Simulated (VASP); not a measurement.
A run of VASP 6.6.1:

The input POSCAR:

```
LaIn
1.0
    3.9540772400      0.0000000000      0.0000000000
    0.0000000000      3.9540772400      0.0000000000
    0.0000000000      0.0000000000      3.9540772400
La In
1 1
Direct
    0.5000000000      0.5000000000      0.5000000000
    0.0000000000      0.0000000000      0.0000000000
```

INCAR.step1

```
ALGO = Normal ; EDIFF = 1E-6
ENCUT = 600 ; GGA = PE
ISIF = 2 ; ISMEAR = -1
LASPH = True ; LCHARG = True
LMAXMIX = 6 ; LREAL = False
LWAVE = False ; NBANDS = 19
NELM = 100 ; PREC = Accurate
SIGMA = 0.05
```

The input KPOINTS.step1:

```
k-points
0
Gamma
  7 7 7
```

File INCAR.step2:

```
ALGO = Normal ; EDIFF = 1E-6
ENCUT = 600 ; GGA = PE
ICHARG = 11 ; ISIF = 2
ISMEAR = 0 ; LASPH = True
LCHARG = False ; LMAXMIX = 6
LREAL = False ; LWAVE = False
NBANDS = 19 ; NELM = 100
PREC = Accurate ; SIGMA = 0.05
```

Contents of KPOINTS.step2:

```
path GXMGRX,MR
10
line-mode
reciprocal
 0.0000000000  0.0000000000  0.0000000000  G
 0.0000000000  0.5000000000  0.0000000000  X

 0.0000000000  0.5000000000  0.0000000000  X
 0.5000000000  0.5000000000  0.0000000000  M

 0.5000000000  0.5000000000  0.0000000000  M
 0.0000000000  0.0000000000  0.0000000000  G

 0.0000000000  0.0000000000  0.0000000000  G
 0.5000000000  0.5000000000  0.5000000000  R

 0.5000000000  0.5000000000  0.5000000000  R
 0.0000000000  0.5000000000  0.0000000000  X

 0.5000000000  0.5000000000  0.0000000000  M
 0.5000000000  0.5000000000  0.5000000000  R
```

Potentials or basis: VASP PAW PBE potentials, release 64 (La, In_d).

Command:

```bash
$ cat potpaw_PBE.64/La/POTCAR potpaw_PBE.64/In_d/POTCAR > POTCAR
$ cp INCAR.step1 INCAR
$ cp KPOINTS.step1 KPOINTS
$ mpirun -np 1 vasp_std > vasp.out
$ cp INCAR.step2 INCAR
$ cp KPOINTS.step2 KPOINTS
$ mpirun -np 1 vasp_std > vasp.out
```

Hardware: 1 thread of AMD EPYC 7R43 64-Core Processor (Zen 3), on a shared host.

Task: How long does it take, and how much memory?

Result: Wall time 97 s on 1 thread of AMD EPYC 7R43 64-Core Processor (Zen 3) (shared host), peak memory 0.21 GiB. Counts: scf iterations 10, k points 60.
